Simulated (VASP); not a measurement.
# TlGaSe2 (I4/mcm) in VASP: single point with PBEsol

Aim: the single point of TlGaSe2 with PBEsol.

All numbers are computed with VASP 6.6.1; they aren't measurements. Logs are shortened: lines on timing, memory, paths and dates and some standing lists are left out, and cuts for length are marked.

## 1. The cell of the first run

The structure is tetragonal, space group I4/mcm (No. 140). Conventional cell: a = 8.025 Å, b = 8.025 Å, c = 6.395 Å, α = 90.00°, β = 90.00°, γ = 90.00°. Tl (site symmetry 422) has 2 Tl at 3.20 Å and 8 Se at 3.42 Å and 4 Ga at 4.01 Å within 4.2 Å. Ga (site symmetry -42m) has 4 Se at 2.39 Å and 2 Ga at 3.20 Å within 3.2 Å. Se (site symmetry m2m) has 2 Ga at 2.39 Å within 3.2 Å.

## 2. Single point, PBEsol

File POSCAR:

```
TlGaSe2
1.0
    0.0000000000      0.0000000000      6.3945660000
    4.0124230000     -4.0124230000      3.1972830000
    4.0124230000      4.0124230000     -3.1972830000
Tl Ga Se
2 2 4
Direct
    0.2500000000      0.0000000000      0.0000000000
    0.7500000000      0.0000000000      0.0000000000
    0.7500000000      0.5000000000      0.5000000000
    0.2500000000      0.5000000000      0.5000000000
    0.6570000000      0.5000000000      0.8140000000
    0.1570000000      0.1860000000      0.5000000000
    0.3430000000      0.5000000000      0.1860000000
    0.8430000000      0.8140000000      0.5000000000
```

File INCAR.step1:

```
SYSTEM = TlGaSe2
  ALGO = Normal
  EDIFF = 1E-6
  ENCUT = 520
  GGA = PS
  ISIF = 2
  ISMEAR = 1
  LASPH = .True.
  LCHARG = .True.
  LREAL = .False.
  LWAVE = .False.
  NBANDS = 48
  NELM = 60
  PREC = Accurate
  SIGMA = 0.0821
```

File KPOINTS.step1:

```
k-points
0
Gamma
  5 5 5
  0 0 0
```

File INCAR.step2:

```
SYSTEM = TlGaSe2
  ALGO = Normal
  EDIFF = 1E-6
  ENCUT = 520
  GGA = PS
  ICHARG = 11
  ISIF = 2
  ISMEAR = -5
  LASPH = .True.
  LCHARG = .False.
  LORBIT = 11
  LREAL = .False.
  LWAVE = .False.
  NEDOS = 1001
  NELM = 60
  PREC = Accurate
  SIGMA = 0.0821
```

File KPOINTS.step2:

```
k-points
0
Gamma
  8 8 8
  0 0 0
```

Potentials or basis: VASP PAW PBE potentials, release 64 (Tl_d, Ga_d, Se).

The run is started by

```
> cat potpaw_PBE.64/Tl_d/POTCAR potpaw_PBE.64/Ga_d/POTCAR potpaw_PBE.64/Se/POTCAR > POTCAR
> cp INCAR.step1 INCAR
> cp KPOINTS.step1 KPOINTS
> mpirun -np 1 vasp_std > vasp.out
> cp INCAR.step2 INCAR
> cp KPOINTS.step2 KPOINTS
> mpirun -np 1 vasp_std > vasp.out
```

OUTCAR:

```text
SYSTEM = TlGaSe2
   EDIFF = 1E-6
   ENCUT = 520
   GGA = PS
   ICHARG = 11
   ISIF = 2
   ISMEAR = -5
   LASPH = .True.
   LORBIT = 11
   LREAL = .False.
   NELM = 60
   PREC = Accurate

 ion  position               nearest neighbor table
   1  0.250  0.000  0.000-   2 3.20   2 3.20   5 3.42   6 3.42   7 3.42   8 3.42   7 3.42   8 3.42
                             6 3.42   5 3.42
   2  0.750  0.000  0.000-   1 3.20   1 3.20   7 3.42   5 3.42   8 3.42   6 3.42   8 3.42   5 3.42
                             7 3.42   6 3.42
   3  0.750  0.500  0.500-   6 2.39   7 2.39   5 2.39   8 2.39
   4  0.250  0.500  0.500-   5 2.39   8 2.39   7 2.39   6 2.39
   5  0.657  0.500  0.814-   4 2.39   3 2.39   1 3.42   2 3.42   2 3.42   1 3.42
   6  0.157  0.186  0.500-   3 2.39   4 2.39   1 3.42   2 3.42   1 3.42   2 3.42
   7  0.343  0.500  0.186-   3 2.39   4 2.39   2 3.42   1 3.42   1 3.42   2 3.42
   8  0.843  0.814  0.500-   4 2.39   3 2.39   1 3.42   2 3.42   2 3.42   1 3.42

  LATTYP: Found a body centered tetragonal cell.
 ALAT       =     8.0248460000
 C/A-ratio  =     0.7968459457

  Lattice vectors:

 A1 = (   4.0124230000,  -4.0124230000,  -3.1972830000)
 A2 = (  -4.0124230000,   4.0124230000,  -3.1972830000)
 A3 = (   4.0124230000,   4.0124230000,   3.1972830000)

Analysis of symmetry for initial positions (statically):
=====================================================================
 Subroutine PRICEL returns:
 Original cell was already a primitive cell.

 Routine SETGRP: Setting up the symmetry group for a
 body centered tetragonal supercell.

 Subroutine GETGRP returns: Found 16 space group operations
 (whereof  8 operations were pure point group operations)
 out of a pool of 16 trial point group operations.

The static configuration has the point symmetry C_4h.
 The point group associated with its full space group is D_4h.

Analysis of symmetry for dynamics (positions and initial velocities):
=====================================================================
 Subroutine PRICEL returns:
 Original cell was already a primitive cell.

 Routine SETGRP: Setting up the symmetry group for a
 body centered tetragonal supercell.

 Subroutine GETGRP returns: Found 16 space group operations
 (whereof  8 operations were pure point group operations)
 out of a pool of 16 trial point group operations.

The dynamic configuration has the point symmetry C_4h.
 The point group associated with its full space group is D_4h.

 Subroutine INISYM returns: Found 16 space group operations
 (whereof  8 operations are pure point group operations),
 and found     1 'primitive' translations

----------------------------------------------------------------------------------------

                                     Primitive cell

  volume of cell :     205.8991

  direct lattice vectors                    reciprocal lattice vectors
     0.000000000  0.000000000  6.394566000     0.000000000  0.124612983  0.156382779
     4.012423000 -4.012423000  3.197283000     0.124612983 -0.124612983  0.000000000
     4.012423000  4.012423000 -3.197283000     0.124612983  0.124612983  0.000000000

  length of vectors
     6.394566000  6.513193936  6.513193936     0.199959919  0.176229371  0.176229371

  position of ions in fractional coordinates (direct lattice)
     0.250000000  0.000000000  0.000000000
     0.750000000  0.000000000  0.000000000
     0.750000000  0.500000000  0.500000000
     0.250000000  0.500000000  0.500000000
     0.657000000  0.500000000  0.814000000
     0.157000000  0.186000000  0.500000000
     0.343000000  0.500000000  0.186000000
     0.843000000  0.814000000  0.500000000

  ion indices of the primitive-cell ions
   primitive index   ion index
                 1           1
                 2           2
                 3           3
                 4           4
                 5           5
                 6           6
                 7           7
                 8           8

----------------------------------------------------------------------------------------

 KPOINTS: k-points

Automatic generation of k-mesh.
 Grid dimensions read from file:
 generate k-points for:    8    8    8

 Generating k-lattice:

  Cartesian coordinates                     Fractional coordinates (reciprocal lattice)
     0.000000000  0.015576623  0.019547847     0.125000000  0.000000000  0.000000000
     0.015576623 -0.015576623  0.000000000     0.000000000  0.125000000  0.000000000
     0.015576623  0.015576623  0.000000000     0.000000000  0.000000000  0.125000000

  Length of vectors
     0.024994990  0.022028671  0.022028671

  Shift w.r.t. Gamma in fractional coordinates (k-lattice)
     0.000000000  0.000000000  0.000000000

 TETIRR: Found    365 inequivalent tetrahedra from     3072

 Subroutine IBZKPT returns following result:
 ===========================================

 Found     59 irreducible k-points:

 Following reciprocal coordinates:
            Coordinates               Weight
  0.000000  0.000000  0.000000      1.000000
  0.125000  0.000000  0.000000      8.000000
  0.250000  0.000000  0.000000      8.000000
  0.375000  0.000000  0.000000      8.000000
  0.500000  0.000000  0.000000      4.000000
  0.000000  0.125000  0.000000      4.000000
[... 16 lines left out ...]
  0.250000  0.125000  0.125000      8.000000
  0.375000  0.125000  0.125000     16.000000
 [... further k-points ...]
   k-points           NKPTS =     59   k-points in BZ     NKDIM =     59   number of bands    NBANDS=     45
   number of dos      NEDOS =   1001   number of ions     NIONS =      8
   total plane-waves  NPLWV = 110592
   dimension x,y,z NGX =    48 NGY =   48 NGZ =   48
   dimension x,y,z NGXF=    96 NGYF=   96 NGZF=   96
   ions per type =               2   2   4
   NGX,Y,Z   is equivalent  to a cutoff of  12.48, 12.25, 12.25 a.u.
   NGXF,Y,Z  is equivalent  to a cutoff of  24.96, 24.50, 24.50 a.u.
 SYSTEM =  TlGaSe2
   PREC   = accura    normal or accurate (medium, high low for compatibility)
   ISTART =      0    job   : 0-new  1-cont  2-samecut
   ICHARG =     11    charge: 1-file 2-atom 10-const
   ISPIN  =      1    spin polarized calculation?
   LNONCOLLINEAR =      F non collinear calculations
   LSORBIT =      F    spin-orbit coupling
   LASPH  =      T    aspherical Exc in radial PAW
   ENCUT  =  520.0 eV  38.22 Ry    6.18 a.u.  11.89 12.11 12.11*2*pi/ulx,y,z
   NELM   =     60;   NELMIN=  2; NELMDL=  0     # of ELM steps
   EDIFF  = 0.1E-05   stopping-criterion for ELM
   LREAL  =      F    real-space projection
   EDIFFG = 0.1E-04   stopping-criterion for IOM
   NSW    =      0    number of steps for IOM
   IBRION =     -1    ionic relax: 0-MD 1-quasi-New 2-CG
   NFREE  =      0    steps in history (QN), initial steepest desc. (CG)
   ISIF   =      2    stress and relaxation
   ISYM   =      2    0-nonsym 1-usesym 2-fastsym
   POTIM  = 0.5000    time-step for ionic-motion
   TEBEG  =    0.0;   TEEND  =   0.0 temperature during run
   PSTRESS=    0.0 pullay stress
   NELECT =      76.0000    total number of electrons
   NUPDOWN=      -1.0000    fix difference up-down
   EMIN   =  10.00;   EMAX   =-10.00  energy-range for DOS
   EFERMI =   0.00;   METHOD = LEGACY
   ISMEAR =    -5;   SIGMA  =   0.08  broadening in eV -4-tet -1-fermi 0-gaus
   EFERMI_NEDOS =   21; number of points for ismear=-14 and -15
   IALGO  =     38    algorithm
   IMIX   =      4    mixing-type and parameters
     AMIX     =   0.40;   BMIX     =  1.00
     AMIX_MAG =   1.60;   BMIX_MAG =  1.00
  volume/ion in A,a.u.               =      25.74       173.68
  Fermi-wavevector in a.u.,A,eV,Ry     =   1.174342  2.219184 18.763505  1.379079
  Thomas-Fermi vector in A             =   2.310740
   LORBIT       =     11    0 simple, 1 ext, 2 COOP (PROOUT), +10 PAW based schemes
   GGA     = PS    functional components
   LHFCALC =     F    Hartree Fock is set to
   AEXX    =    0.0000 exact exchange contribution
   IVDW    =     0    specifies the selected vdW correction
   LEPSILON=     F    determine dielectric tensor
   LRPA    =     F    only Hartree local field effects (RPA)
 non-spin polarized calculation
 Fermi weights with tetrahedron method with Bloechl corrections
  energy-cutoff  :      520.00
  volume of cell :      205.90
 maximum number of plane-waves:      5562

 number of electron      75.9999990 magnetization

 Free energy of the ion-electron system (eV)
  ---------------------------------------------------
  ext. energy  EPLUGINS =         0.00000000
  ---------------------------------------------------
  free energy    TOTEN  =       -31.54179620 eV

  energy without entropy =      -31.54179620  energy(sigma->0) =      -31.54179620

 E-fermi :   3.5841     XC(G=0):  -9.6817

 val. band max:        3.5630436962   @ k =   0.0000   0.5000   0.5000
 cond. band min:       3.9225661048   @ k =   0.0000   0.5000   0.5000
 fundamental gap:      0.3595224086
 Fermi energy:         3.5841401758

 k-point     1 :       0.0000    0.0000    0.0000
  band No.  band energies     occupation
      1     -11.2746      2.00000
      2     -11.2746      2.00000
      3     -11.1652      2.00000
      4     -11.1616      2.00000
      5     -11.0217      2.00000
      6     -11.0107      2.00000
[... 37 lines left out ...]
     44       8.5361      0.00000
     45       8.5363      0.00000
[... 1063 lines left out ...]
      5     -11.0363      2.00000
      6     -11.0361      2.00000
[... 37 lines left out ...]
     44       7.7197      0.00000
     45       7.9389      0.00000

 [... further k-points ...]

------------------------ aborting loop because EDIFF is reached ----------------------------------------

  FORCE on cell =-STRESS in cart. coord.  units (eV):
  Direction    XX          YY          ZZ          XY          YZ          ZX
  --------------------------------------------------------------------------------------
  -------------------------------------------------------------------------------------
  Total        1.5169800      1.5169800      2.0618464      0.0000000     -0.0000000      0.0000000
  in kB       11.8041831     11.8041831     16.0439907      0.0000000     -0.0000000      0.0000000
  external PRESSURE =      13.2174523 kB  Pullay stress =       0.0000000 kB

 VOLUME and BASIS-vectors are now :
 -----------------------------------------------------------------------------
  energy-cutoff  :      520.00
  volume of cell :      205.90
      direct lattice vectors                 reciprocal lattice vectors
     0.000000000  0.000000000  6.394566000     0.000000000  0.124612983  0.156382779
     4.012423000 -4.012423000  3.197283000     0.124612983 -0.124612983  0.000000000
     4.012423000  4.012423000 -3.197283000     0.124612983  0.124612983  0.000000000

 POSITION                                       TOTAL-FORCE (eV/Angst)
 -----------------------------------------------------------------------------------
      0.00000      0.00000      1.59864        -0.000000      0.000000      0.000000
      0.00000      0.00000      4.79592        -0.000000      0.000000      0.000000
      4.01242      0.00000      4.79592        -0.000000      0.000000      0.000000
      4.01242      0.00000      1.59864        -0.000000      0.000000      0.000000
      5.27232      1.25990      3.19728         0.530566      0.530566      0.000000
      2.75252      1.25990     -0.00000        -0.530566      0.530566      0.000000
      2.75252     -1.25990      3.19728        -0.530566     -0.530566     -0.000000
      5.27232     -1.25990      6.39457         0.530566     -0.530566     -0.000000
 -----------------------------------------------------------------------------------
    total drift:                                0.000000     -0.000000      0.000000

  FREE ENERGIE OF THE ION-ELECTRON SYSTEM (eV)
  ---------------------------------------------------
  free  energy   TOTEN  =       -31.5417962042 eV

  energy  without entropy=      -31.5417962042  energy(sigma->0) =      -31.54179620

 total charge

# of ion       s       p       d       tot
------------------------------------------
    1        1.271   0.201   9.663  11.135
    2        1.271   0.201   9.663  11.135
    3        0.856   0.778  10.046  11.680
    4        0.856   0.778  10.046  11.680
    5        1.466   2.361   0.028   3.854
    6        1.466   2.361   0.028   3.854
    7        1.466   2.361   0.028   3.854
    8        1.466   2.361   0.028   3.854
--------------------------------------------------
tot         10.116  11.401  39.529  61.046
```

Wall time 8.3 min (1 thread of Intel Xeon Platinum 8375C at 2.90GHz (Ice Lake), shared host); peak memory 0.63 GiB.

What came out:

```
Valence electrons inside the program's atomic spheres : Tl 11.13; Ga 11.68; Se 3.85
```

Caveat: the PAW data sets were made with another functional, which shifts forces and pressure a little; spin-orbit coupling is left out, which moves the levels of the heavy elements.
